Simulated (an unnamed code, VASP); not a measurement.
# MoP in two plane-wave programs, part 2 of 2

Aim: how closely do two programs agree when they are given the same cell, functional and k mesh? The structure shown comes from an earlier run, which isn't shown and may have moved the atoms alone.

VASP 6.6.1 and the unnamed code.

So far: Starting point; the unnamed code: elastic constants, PBEsol.

## Step 3: VASP: elastic constants, PBEsol

Level of this step: PBEsol; plane waves and PAW (Mo_sv, P) (VASP).

The same cell, functional, mesh and smearing now go to VASP, with its own data sets.

Lines of VASP's logs that name or quote its potential files are left out.

Input file INCAR:

```
SYSTEM = MoP
PREC = Accurate
ENCUT = 500
EDIFF = 1E-08
NELM = 120
ISMEAR = -1
SIGMA = 0.15
LREAL = .FALSE.
ALGO = Normal
GGA = PS
NBANDS = 15
LASPH = .TRUE.
LORBIT = 11
LWAVE = .FALSE.
LCHARG = .FALSE.
ISIF = 3
IBRION = 6
NFREE = 2
POTIM = 0.015
NSW = 1
GGA_COMPAT = .FALSE.
KPAR = 2
```

Input file POSCAR:

```
MoP
1.0
    3.2230000000      0.0000000000      0.0000000000
   -1.6115000000      2.7911998764      0.0000000000
    0.0000000000      0.0000000000      3.1910000000
Mo P
1 1
Direct
    0.0000000000      0.0000000000      0.0000000000
    0.3333333333      0.6666666667      0.5000000000
```

Input file KPOINTS:

```
Automatic mesh
0
Gamma
18 18 16
0 0 0
```

Potentials, in the order of the species: Mo_sv and P (PBE family, release 64).

The run is started by

```
$ mpirun -np 2 vasp_std
```

Numbers of over 12 decimals in the logs are rounded to 6 here.

The program printed:

```text
[banner, memory and clock lines left out]
running    2 mpi-ranks, on    1 nodes
 distrk:  each k-point on    1 cores,    2 groups
 distr:  one band on    1 cores,    1 groups

 POSCAR found type information on POSCAR MoP
 POSCAR found :  2 types and       2 ions
|                                                                             |
|               ----> ADVICE to this user running VASP <----                  |
|                                                                             |
|     You enforced a specific xc type in the INCAR file but a different       |
|     [... a line on the potential file left out ...]
|     I HOPE YOU KNOW WHAT YOU ARE DOING!                                     |
|                                                                             |

 LDA part: xc-table for (Slater+PW92), standard interpolation
 POSCAR, INCAR and KPOINTS ok, starting setup
 FFT: planning ... GRIDC
 FFT: planning ... GRID_SOFT
 FFT: planning ... GRID
 WAVECAR not read
 entering main loop
       N       E                     dE             d eps       ncg     rms          rms(c)
DAV:   1     0.114092213606E+03    0.11409E+03   -0.97968E+03  9998   0.117E+03
DAV:   2    -0.177453109512E+02   -0.13184E+03   -0.12894E+03 12426   0.322E+02
DAV:   3    -0.201364670366E+02   -0.23912E+01   -0.23724E+01 12210   0.415E+01
DAV:   4    -0.201474129253E+02   -0.10946E-01   -0.10944E-01 12111   0.321E+00
DAV:   5    -0.201475054066E+02   -0.92481E-04   -0.92479E-04 12370   0.278E-01    0.226E+01
DAV:   6    -0.191399127137E+02    0.10076E+01   -0.42603E+00 11005   0.174E+01    0.521E+00
DAV:   7    -0.190924363257E+02    0.47476E-01   -0.20489E-01 10235   0.391E+00    0.397E+00
DAV:   8    -0.190772009875E+02    0.15235E-01   -0.34828E-02 12818   0.143E+00    0.299E-01
DAV:   9    -0.190770708308E+02    0.13016E-03   -0.66376E-04 10837   0.248E-01    0.193E-01
DAV:  10    -0.190770413968E+02    0.29434E-04   -0.23281E-04 12384   0.150E-01    0.315E-02
DAV:  11    -0.190770402256E+02    0.11712E-05   -0.15961E-05 11054   0.381E-02    0.186E-02
DAV:  12    -0.190770400739E+02    0.15168E-06   -0.63906E-07 12258   0.648E-03    0.242E-03
DAV:  13    -0.190770399675E+02    0.10636E-06   -0.23335E-08 10868   0.136E-03    0.559E-04
DAV:  14    -0.190770399532E+02    0.14347E-07   -0.17924E-09  6059   0.340E-04    0.151E-04
DAV:  15    -0.190770399568E+02   -0.35607E-08   -0.54036E-10  5366   0.232E-04
   1 F= -.19077040E+02 E0= -.19047531E+02  d E =-.590189E-01
[... from here on, the cycles between the ionic steps are left out ...]
   2 F= -.19062748E+02 E0= -.19032213E+02  d E =-.610709E-01
  13 F= -.19073526E+02 E0= -.19044034E+02  d E =-.589839E-01
  14 F= -.19075477E+02 E0= -.19045972E+02  d E =-.590112E-01
  15 F= -.19075477E+02 E0= -.19045972E+02  d E =-.590112E-01
  16 F= -.19075530E+02 E0= -.19045997E+02  d E =-.590659E-01
  17 F= -.19075530E+02 E0= -.19045997E+02  d E =-.590658E-01
  18 F= -.19075476E+02 E0= -.19045971E+02  d E =-.590112E-01
  19 F= -.19075476E+02 E0= -.19045971E+02  d E =-.590112E-01
  20 F= -.19075530E+02 E0= -.19045997E+02  d E =-.590659E-01
 Finite differences progress:
  Degree of freedom:  10/ 10
  Displacement:        1/  2
  Total:              19/ 20
 bond charge predicted
       N       E                     dE             d eps       ncg     rms          rms(c)
DAV:   1    -0.190757802901E+02   -0.25050E-03   -0.29021E-01 16360   0.236E+00    0.218E-01
DAV:   2    -0.190756794583E+02    0.10083E-03   -0.81434E-03 18614   0.609E-01    0.728E-02
DAV:   3    -0.190755293615E+02    0.15010E-03   -0.48998E-04 18125   0.156E-01    0.256E-02
DAV:   4    -0.190755308519E+02   -0.14905E-05   -0.44376E-05 19160   0.518E-02    0.162E-02
DAV:   5    -0.190755298906E+02    0.96133E-06   -0.14198E-06 18432   0.148E-02    0.277E-03
DAV:   6    -0.190755297977E+02    0.92937E-07   -0.32028E-07 19265   0.421E-03    0.135E-03
DAV:   7    -0.190755297972E+02    0.41473E-09   -0.42382E-08 16319   0.192E-03
  21 F= -.19075530E+02 E0= -.19045997E+02  d E =-.590659E-01
 Finite differences progress:
  Degree of freedom:  10/ 10
  Displacement:        2/  2
  Total:              20/ 20
```

Parts of OUTCAR (step 3):

```text
ion  position               nearest neighbor table
   1  0.000  0.000  0.000-   2 2.45   2 2.45   2 2.45   2 2.45   2 2.45   2 2.45
   2  0.333  0.667  0.500-   1 2.45   1 2.45   1 2.45   1 2.45   1 2.45   1 2.45

  LATTYP: Found a hexagonal cell.
 ALAT       =     3.2230000000
 C/A-ratio  =     0.9900713621

 Subroutine GETGRP returns: Found 12 space group operations
 (whereof 12 operations were pure point group operations)

The static configuration has the point symmetry D_3h.

 Found    333 irreducible k-points:

   k-points           NKPTS =    333   k-points in BZ     NKDIM =    333   number of bands    NBANDS=     15

   dimension x,y,z NGX =    24 NGY =   24 NGZ =   24
   dimension x,y,z NGXF=    48 NGYF=   48 NGZF=   48

   ENCUT  =  500.0 eV  36.75 Ry    6.06 a.u.   5.88  5.88  5.82*2*pi/ulx,y,z

   NELECT =      19.0000    total number of electrons

 k-points in reciprocal lattice and weights: Automatic mesh
   0.00000000  0.00000000  0.00000000       0.000
   0.05555556 -0.00000000  0.00000000       0.001
   0.11111111 -0.00000000  0.00000000       0.001
   0.16666667 -0.00000000  0.00000000       0.001
   0.22222222  0.00000000  0.00000000       0.001
   0.27777778 -0.00000000  0.00000000       0.001
   0.33333333 -0.00000000  0.00000000       0.001
   0.38888889 -0.00000000  0.00000000       0.001
   0.44444444  0.00000000  0.00000000       0.001
[...]
0.33333333  0.27777778  0.50000000       0.002
   0.33333333  0.33333333  0.50000000       0.000

 average (electrostatic) potential at core
       1 -69.7939       2 -77.2642

 E-fermi :  11.8387

 k-point     1 :       0.0000    0.0000    0.0000
  band No.  band energies     occupation
    ...
      5      -2.1017      2.00000
      6       7.5967      2.00000
      7       8.5148      2.00000
      8       8.5148      2.00000
      9      11.1297      1.98244
     10      12.1003      0.29751
     11      12.1003      0.29751
     12      15.9703      0.00000
     13      15.9703      0.00000
     14      17.3350      0.00000
    ...

 k-point     2 :       0.0556   -0.0000    0.0000
  band No.  band energies     occupation
    ...
      5      -2.0443      2.00000
      6       7.5780      2.00000
      7       8.4493      2.00000
      8       8.5644      2.00000
      9      10.7479      1.99861
     10      12.0768      0.33947
     11      12.5265      0.02019
     12      15.7051      0.00000
     13      15.8518      0.00000
     14      17.5533      0.00000
    ...

 k-point     3 :       0.1111   -0.0000    0.0000
  band No.  band energies     occupation
    ...
      5      -1.8749      2.00000
      6       7.4488      2.00000
      7       8.3509      2.00000
      8       8.7101      2.00000
      9      10.1507      1.99997
     10      12.0100      0.48379
     11      13.2507      0.00016
     12      15.0893      0.00000
     13      15.5481      0.00000
     14      18.0888      0.00000
    ...

  Total       -0.4741971     -0.4741971     -0.7101395      0.0000000      0.0000000      0.0000000
  in kB      -26.4661928    -26.4661928    -39.6347593      0.0000000      0.0000000      0.0000000
  external PRESSURE =     -30.8557150 kB  Pullay stress =       0.0000000 kB

  energy-cutoff  :      500.00
  volume of cell :       28.71
      direct lattice vectors                 reciprocal lattice vectors
     3.223000000  0.000000000  0.000000000     0.310269935  0.179134430  0.000000000
    -1.611500000  2.791199876  0.000000000     0.000000000  0.358268861  0.000000000
     0.000000000  0.000000000  3.191000000     0.000000000  0.000000000  0.313381385

 POSITION                                       TOTAL-FORCE (eV/Angst)
 -----------------------------------------------------------------------------------
      0.00000      0.00000      0.00000        -0.000000      0.000000     -0.201297
     -0.00000      1.86080      1.58050         0.000000     -0.000000      0.201297
 -----------------------------------------------------------------------------------
    total drift:                               -0.000000     -0.000000      0.000119

  FREE ENERGIE OF THE ION-ELECTRON SYSTEM (eV)
  ---------------------------------------------------
  free  energy   TOTEN  =       -19.0755297972 eV

  energy  without entropy=      -19.0164638818  energy(sigma->0) =      -19.04599684

  SYMMETRIZED ELASTIC MODULI (kBar)
 Direction    XX          YY          ZZ          XY          YZ          ZX
 --------------------------------------------------------------------------------
 XX        3682.3450   1024.8393   1591.7398      0.0000      0.0000     -0.0000
 YY        1024.8393   3682.3450   1591.7398      0.0000      0.0000      0.0000
 ZZ        1591.7398   1591.7398   4892.8922      0.0000      0.0000      0.0000
 XY           0.0000      0.0000      0.0000   1328.7529      0.0000      0.0000
 YZ          -0.0000      0.0000      0.0000      0.0000   1743.1942      0.0000
 ZX          -0.0000      0.0000      0.0000      0.0000      0.0000   1743.1940
 --------------------------------------------------------------------------------

 Eigenvectors and eigenvalues of the dynamical matrix
 ----------------------------------------------------

   1 f  =   12.062572 THz    75.791375 2PiTHz  402.364088 cm-1    49.886766 meV
             X         Y         Z           dx          dy          dz
      0.000000  0.000000  0.000000     0.000000   -0.493988    0.000000
     -0.000000  1.860800  1.595500    -0.000000    0.869468    0.000000

   2 f  =   12.062572 THz    75.791375 2PiTHz  402.364088 cm-1    49.886766 meV
             X         Y         Z           dx          dy          dz
      0.000000  0.000000  0.000000    -0.493988    0.000000    0.000000
     -0.000000  1.860800  1.595500     0.869468    0.000000    0.000000

   3 f  =   11.836208 THz    74.369091 2PiTHz  394.813414 cm-1    48.950603 meV
             X         Y         Z           dx          dy          dz
      0.000000  0.000000  0.000000    -0.000000    0.000000   -0.494008
     -0.000000  1.860800  1.595500     0.000000    0.000000    0.869457

   4 f/i=    0.000155 THz     0.000974 2PiTHz    0.005172 cm-1     0.000641 meV
             X         Y         Z           dx          dy          dz
      0.000000  0.000000  0.000000     0.000000    0.000000    0.869457
     -0.000000  1.860800  1.595500    -0.000000    0.000000    0.494008

   5 f/i=    0.000427 THz     0.002685 2PiTHz    0.014254 cm-1     0.001767 meV
             X         Y         Z           dx          dy          dz
      0.000000  0.000000  0.000000     0.000000    0.869468    0.000000
     -0.000000  1.860800  1.595500    -0.000000    0.493988    0.000000

   6 f/i=    0.000427 THz     0.002685 2PiTHz    0.014254 cm-1     0.001767 meV
             X         Y         Z           dx          dy          dz
      0.000000  0.000000  0.000000    -0.869468    0.000000    0.000000
     -0.000000  1.860800  1.595500    -0.493988    0.000000    0.000000

 ELASTIC MODULI CONTR FROM IONIC RELAXATION (kBar)
 Direction    XX          YY          ZZ          XY          YZ          ZX
 --------------------------------------------------------------------------------
 XX        -212.2469    212.2469      0.0000     -0.0000      0.0000      0.0000
 YY         212.2469   -212.2469      0.0000      0.0000      0.0000      0.0000
 ZZ           0.0000      0.0000      0.0000      0.0000      0.0000      0.0000
 XY          -0.0000      0.0000      0.0000   -212.2469      0.0000      0.0000
 YZ           0.0000      0.0000      0.0000      0.0000      0.0000      0.0000
 ZX           0.0000      0.0000      0.0000      0.0000      0.0000      0.0000
 --------------------------------------------------------------------------------

 TOTAL ELASTIC MODULI (kBar)
 Direction    XX          YY          ZZ          XY          YZ          ZX
 --------------------------------------------------------------------------------
 XX        3470.0982   1237.0862   1591.7398     -0.0000      0.0000     -0.0000
 YY        1237.0862   3470.0982   1591.7398      0.0000      0.0000      0.0000
 ZZ        1591.7398   1591.7398   4892.8922      0.0000      0.0000      0.0000
 XY          -0.0000      0.0000      0.0000   1116.5060      0.0000      0.0000
 YZ          -0.0000      0.0000      0.0000      0.0000   1743.1942      0.0000
 ZX          -0.0000      0.0000      0.0000      0.0000      0.0000   1743.1940
 --------------------------------------------------------------------------------

 total charge
# of ion       s       p       d       tot
------------------------------------------
    1        2.275   6.193   4.134  12.602
    2        1.009   1.503   0.000   2.513
--------------------------------------------------
tot          3.285   7.697   4.134  15.115

[... 3 further parts left out ...]
```

CONTCAR:

```
MoP
   1.00000000000000
     3.2229999999999999    0.0000000000000000    0.0000000000000000
    -1.6114999999999999    2.7911998763999999    0.0000000000000000
     0.0000000000000000    0.0000000000000000    3.1909999999999998
  Mo              P
     1     1
Direct
     0.0000000000000000    0.0000000000000000    0.0000000000000000
     0.3333333332999970    0.6666666667000029    0.4952992792228141
```

Levels, forces or a CONTCAR printed for this step are those of its last displaced cell, not of the structure at rest.

## Step 4: Differences

Known differences besides the potentials themselves: the cutoff is 420 eV in the unnamed code and 500 eV in VASP; the unnamed code makes its cores anew for this functional, VASP keeps those of its PBE data sets; VASP takes each elastic constant from one size of strain, the unnamed code from those that its log lists. Total energies have different zeros and are not compared.

Compared:

| quantity | unnamed code | VASP | difference |
| --- | --- | --- | --- |
| C11 (GPa) | 343.3 | 347.0 | -1.07 % |
| C22 (GPa) | 343.3 | 347.0 | -1.07 % |
| C33 (GPa) | 484.3 | 489.3 | -1.01 % |
| C12 (GPa) | 120.1 | 123.7 | -2.88 % |
| C13 (GPa) | 155.4 | 159.2 | -2.40 % |
| C23 (GPa) | 155.4 | 159.2 | -2.40 % |
| C44 (GPa) | 174.2 | 174.3 | -0.09 % |
| C55 (GPa) | 174.2 | 174.3 | -0.09 % |
| C66 (GPa) | 111.6 | 111.7 | -0.06 % |

## Step 5: Outcome

* difference in C12 (elastic constants, PBEsol): -2.9 %

What this shows: The difference in C12 is -2.9 % (elastic constants, PBEsol), within the 5 % picked in this series as the mark of a large difference. How closely two codes agree says nothing of how well the functional describes the real material.

[Lines on the potential files, build, host, timing and source positions are cut from VASP's logs without a mark.]

[Logs are printed without paths, hosts, clocks, repeated set-up lines and the standing remarks that a program may print on its own settings, such as how far it seeks lower states.]

[Hosts, paths, dates, database ids (printed as entryN), source tags and the programs' standing remarks are cut or masked in the printed files.]

[VASP runs that did not converge can be left out without a line of their own.]
